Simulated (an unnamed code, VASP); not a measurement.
# SnSe2: VASP beside the unnamed code

Wanted: the spread between two codes on one cell, functional and k mesh. The cell is taken from a series of runs on this material, whose earlier steps may have relaxed, scaled, displaced or heated it; both programs get it as it stands.

Method: plane waves, with VASP 6.6.1 beside it; PBEsol with D3(BJ), in the unnamed code.

## Step 1: The starting structure

The structure is trigonal, space group P-3m1 (No. 164). The conventional cell has a = 3.783 Å, b = 3.783 Å, c = 5.672 Å, α = 90.00°, β = 90.00°, γ = 120.00°. Se has 3 Sn at 2.70 Å nearest. Nearest to Sn lie 6 Se at 2.70 Å. Farther neighbours and most contacts between anions are not listed.

## Step 2: unnamed code: zone-centre phonons, PBEsol with D3(BJ)

The unnamed code runs on its PAW soft_1 files.

Second derivatives magnify differences that forces hide, and they need a tight electronic threshold.

input.yaml reads:

```yaml
crystal:
  lattice:
    - [3.7829984429, 0.0, 0.0]
    - [-1.8914992214, 3.2761727541, 0.0]
    - [0.0, 0.0, 5.6718358356]
  atoms:
    - { symbol: Se, position: [0.3333333333, 0.6666666667, 0.2795041109] }
    - { symbol: Se, position: [0.6666666667, 0.3333333333, 0.7204958891] }
    - { symbol: Sn, position: [0.0, 0.0, 0.0] }
kpoints:
  mp_grid: { grid: [12, 12, 6] }
hamiltonian:
  xc: pbesol
  dispersion: d3bj
  pseudopotentials: { kind: paw, paw: { folder: soft_1 }, xc_functional: pbe }
scf:
  occupations: { method: gaussian, width: 0.02 }
output:
  eigenvalues: true
phonons:
  method: dfpt
```

Started as:

```console
dft run input.yaml --threads 4 --pin off --max-ram 10240MiB --backend cpu --events-out ev --progress --plain --runs-dir out
```

Numbers of over 12 decimals in the logs are rounded to 6 here.

Log:

```text
Engine: dft, aarch64-unknown-linux-gnu
Pseudopotentials: kind: paw
Pseudopotential: Se, paw, valence charge 16, recommended cutoff 420 eV (normal), soft_1/Se.paw
Pseudopotential: Sn, paw, valence charge 14, recommended cutoff 420 eV (normal), soft_1/Sn.paw
Functional definition: PBEsol
  exchange = pbesol_x
  correlation = pbesol_c
Crystal: 3 atoms, lattice volume = 70.295 Å³
Basis set: ecut = 420 eV, 1375 PW (Γ), exchange–correlation on 54×54×80 points (8 copies of the dense FFT grid, shifted against one another)
Bands: 28, of which v1, the nominal top of the filled ones, is band 23 counted from 1 (22 counted from 0)
Symmetry: 12 space group operations
k-points: 242 of 864 (irreducible under 2 space group operations, time reversal used)
Non-local potential: Se, projectors of the file, l = 0: 2, l = 1: 2, l = 2: 3, l = 3: 1
Non-local potential: Sn, projectors of the file, l = 0: 2, l = 1: 2, l = 2: 2, l = 3: 1
PAW form: soft (Blöchl's): semilocal exchange-correlation on the pseudo side does not see the compensation charge
PAW frozen core: Se, regenerated for the run's functional, and the local potential with it (the file was generated under x = pbe(κ = 0.804, μ = 0.219515), c = pbe(β = 0.066725))
PAW frozen core: Sn, regenerated for the run's functional, and the local potential with it (the file was generated under x = pbe(κ = 0.804, μ = 0.219515), c = pbe(β = 0.066725))
PAW one-centre angular grid: Se, 590 points (default); XC on 64 Gauss nodes
PAW one-centre angular grid: Sn, 590 points (default); XC on 64 Gauss nodes
Initial density: superposition of atomic densities (chi_scale 0.1, normalization cell, long waves kept (reshape's long-wave potential 0.06 eV rms))
Initial wavefunctions: pseudopotential atomic-orbital guess
Functional: x = pbesol(κ = 0.804, μ = 0.123457), c = pbesol(β = 0.046)
SCF iter   1: F=—  HF=-16800.784872 eV  |F-HF|=—  |Δ(HF+E_count)|=         —  Δρ=3.35e-2  dr2=1.72e0  ethr=3.10e-3  ⟨swp⟩=7.1  Hψ=31067  notcnv=0
preconditioner: auto → Resta (q_TF=auto, 2.542 Å⁻¹)  ε∞=4.1  [insulator: Δε(μ)=0.053 eV  Ē_g=9.997 eV  σ=0.020 eV  W_gap=0.94  n_scr=22 (ndim 8)  ℏωp=17.7 eV  f_vac=0.008  D(μ)=0.14/eV (n_scr^D=0)  ε∞_Penn≈4.1]
SCF iter   2: F=—  HF=-16800.421784 eV  |F-HF|=—  |Δ(HF+E_count)|=   3.63e-1  Δρ=1.69e-2  dr2=3.39e-1  ethr=3.10e-3  ⟨swp⟩=2.0  Hψ=9724  notcnv=0  defer=236
SCF iter   3: F=—  HF=-16800.331811 eV  |F-HF|=—  |Δ(HF+E_count)|=   9.00e-2  Δρ=3.32e-3  dr2=6.51e-3  ethr=7.37e-4  ⟨swp⟩=2.9  Hψ=9055  notcnv=0  defer=236
SCF iter   4: F=—  HF=-16800.331654 eV  |F-HF|=—  |Δ(HF+E_count)|=   1.57e-4  Δρ=8.43e-4  dr2=8.10e-4  ethr=1.42e-5  ⟨swp⟩=2.0  Hψ=13699  notcnv=0  defer=235
SCF iter   5: F=—  HF=-16800.331637 eV  |F-HF|=—  |Δ(HF+E_count)|=   1.70e-5  Δρ=3.69e-4  dr2=1.18e-4  ethr=1.76e-6  ⟨swp⟩=2.0  Hψ=12761  notcnv=0  defer=235
SCF iter   6: F=—  HF=-16800.331701 eV  |F-HF|=—  |Δ(HF+E_count)|=   6.39e-5  Δρ=9.47e-5  dr2=7.55e-6  ethr=2.57e-7  ⟨swp⟩=2.0  Hψ=12107  notcnv=0  defer=235
SCF iter   7: F=—  HF=-16800.331698 eV  |F-HF|=—  |Δ(HF+E_count)|=   2.16e-6  Δρ=3.49e-5  dr2=7.94e-7  ethr=1.64e-8  ⟨swp⟩=2.0  Hψ=12107  notcnv=0  defer=235
SCF iter   8: F=—  HF=-16800.331701 eV  |F-HF|=—  |Δ(HF+E_count)|=   2.51e-6  Δρ=6.36e-6  dr2=5.82e-8  ethr=1.73e-9  ⟨swp⟩=2.0  Hψ=8630  notcnv=0  defer=235
SCF iter   9: F=—  HF=-16800.331701 eV  |F-HF|=—  |Δ(HF+E_count)|=   6.80e-8  Δρ=2.54e-6  dr2=4.55e-9  ethr=1.26e-10  ⟨swp⟩=2.0  Hψ=8358  notcnv=0  defer=235
SCF iter  10: F=—  HF=-16800.331701 eV  |F-HF|=—  |Δ(HF+E_count)|=   3.34e-9  Δρ=6.73e-7  dr2=2.16e-10  ethr=9.89e-12  ⟨swp⟩=2.0  Hψ=8470  notcnv=0  defer=235
SCF iter  11: F=-16800.331701 eV  HF=-16800.331701 eV  |F-HF|=3.64e-12  |Δ(HF+E_count)|=  1.09e-10  Δρ=1.04e-7  dr2=7.71e-12  ethr=1.00e-12  ⟨swp⟩=10.9  Hψ=39989  notcnv=0
SCF 1 converged in 11 iterations: F = -16800.331701 eV  dr2 = 7.71e-12
  greatest PAW one-centre occupation: 1.000 electrons in one spin orbital (limit 2), on the Se atom at site 1 (counted from 0), in its partial waves of l = 2
DFPT response loops at Γ: preconditioner auto → Kerker (q_TF=auto, 2.542 Å⁻¹) (partly filled bands, converged f_vac=0.019); β = 1.00, the filter's whole step (`scf.mixing.beta` (0.50) is not read by the response loops under this deck's `scf.mixing.preconditioner`; to damp them name `kerker` or `kerker_dos`, under which they read `scf.mixing.beta`, and type it under 1.00, their step now; both keys bind the ground state too); Broyden in place of MSR1
SCF converged after 11 iterations
Free energy (F): -16800.331701 eV
Harris-Foulkes:  -16800.331701 eV  (|F-HF|=3.64e-12)
Internal energy: -16800.331650 eV  (E = F + TS)
E sigma→0 (E₀):  -16800.331676 eV
Entropy (-TS):   -0.000051 eV (-0.017 meV/atom)
Fermi energy:    9.653171 eV
--- Per-component energies (eV) ---
  E_band       = -813.500837
  E_kinetic    = 392.164572
  E_local      = -6105.886802  (includes V_loc(G=0)·N_el)
  E_nonlocal   = -558.178030
  E_hartree    = 3212.675445
  E_xc         = -294.380926
  E_vxc        = -261.926694  (∫ρ·V_xc dr)
  E_paw        = -8470.499169  (= ΣΔE_a)
  E_vpaw       = -705.024241  (= ΣTr[D̂ρ^β])
  E_aug_tail   = -0.000501  (compensation charges beyond the density's cutoff)
  E_ewald      = -4977.440406
  E_disp       = -1.087578  (pairwise vdW)
  E_core_change = 2.301743  (= ΣΔE_core)
  E_smearing   = -0.000051  (= −TS)
  E_closure    = 0.000000  (closes the sum)
  Σ components = -16800.331701   (vs F -16800.331701, Δ=0.00e0)
--- Band table (eV; the first three rows and the last of 242) ---
  k-point 0: bands = [... 19 lower, 8.6266, 8.6290, 8.6290, 9.4750, 10.1402, 12.2893, 13.9717, 13.9717, ... 1 higher]
  k-point 1: bands = [... 19 lower, 8.4589, 8.4871, 8.8383, 8.8383, 10.9091, 12.3205, 13.7966, 13.7966, ... 1 higher]
  k-point 2: bands = [... 19 lower, 8.3550, 8.3550, 9.0301, 9.0301, 11.6574, 12.3316, 13.4767, 13.4767, ... 1 higher]
  k-point 241: bands = [... 19 lower, 5.1231, 5.8383, 8.7878, 8.9079, 11.5141, 13.5643, 14.1271, 14.9446, ... 1 higher]
--- Phonons (Γ-DFPT): 4 representative perturbations + reference, on 242 of 864 k-points (Σ response iterations 12) ---
  k mesh reduced under 2 symmetry operations, with k and −k counted as one. Each operation leaves every solved perturbation unchanged. A smaller set is not used because it would not reduce the number of displacements times k-points to solve
  ASR residual: 5.169e-5 → 0.000e0 eV/Å²; symmetrization residual: 1.473e-5 eV/Å²
  pairwise dispersion correction: d3bj (s6 = 1.0, s8 = 2.9491, a1 = 0.4466, a2_bohr = 6.1742), with the weights of each atom's references fixed at the reference crystal's, and the forces and stress that the weights' published response gives there kept as a pressure on the atom's counted neighbours (hamiltonian.dispersion)
  ASR residual per site (eV/Å²): 5.17e-5 5.17e-5 4.28e-5
  Γ frequencies (cm⁻¹): 0.00 0.00 0.00 138.80 138.80 150.02 150.02 183.39 242.89
  non-analytic LO–TO correction: not included (Born effective charges unavailable; polar crystals: no LO–TO splitting at Γ)
```

Elapsed: 46 s, on 4 threads of Arm Neoverse V2, shared host; peak memory 1.7 GiB.

(Part 1 of 2 ends here.)

[Lines on the potential files, build, host, timing and source positions are cut from VASP's logs without a mark.]

[Logs are printed without paths, hosts, clocks, repeated set-up lines and the standing remarks that a program may print on its own settings, such as how far it seeks lower states.]

[Hosts, paths, dates, database ids (printed as entryN), source tags and the programs' standing remarks are cut or masked in the printed files.]

[VASP runs that did not converge can be left out without a line of their own.]
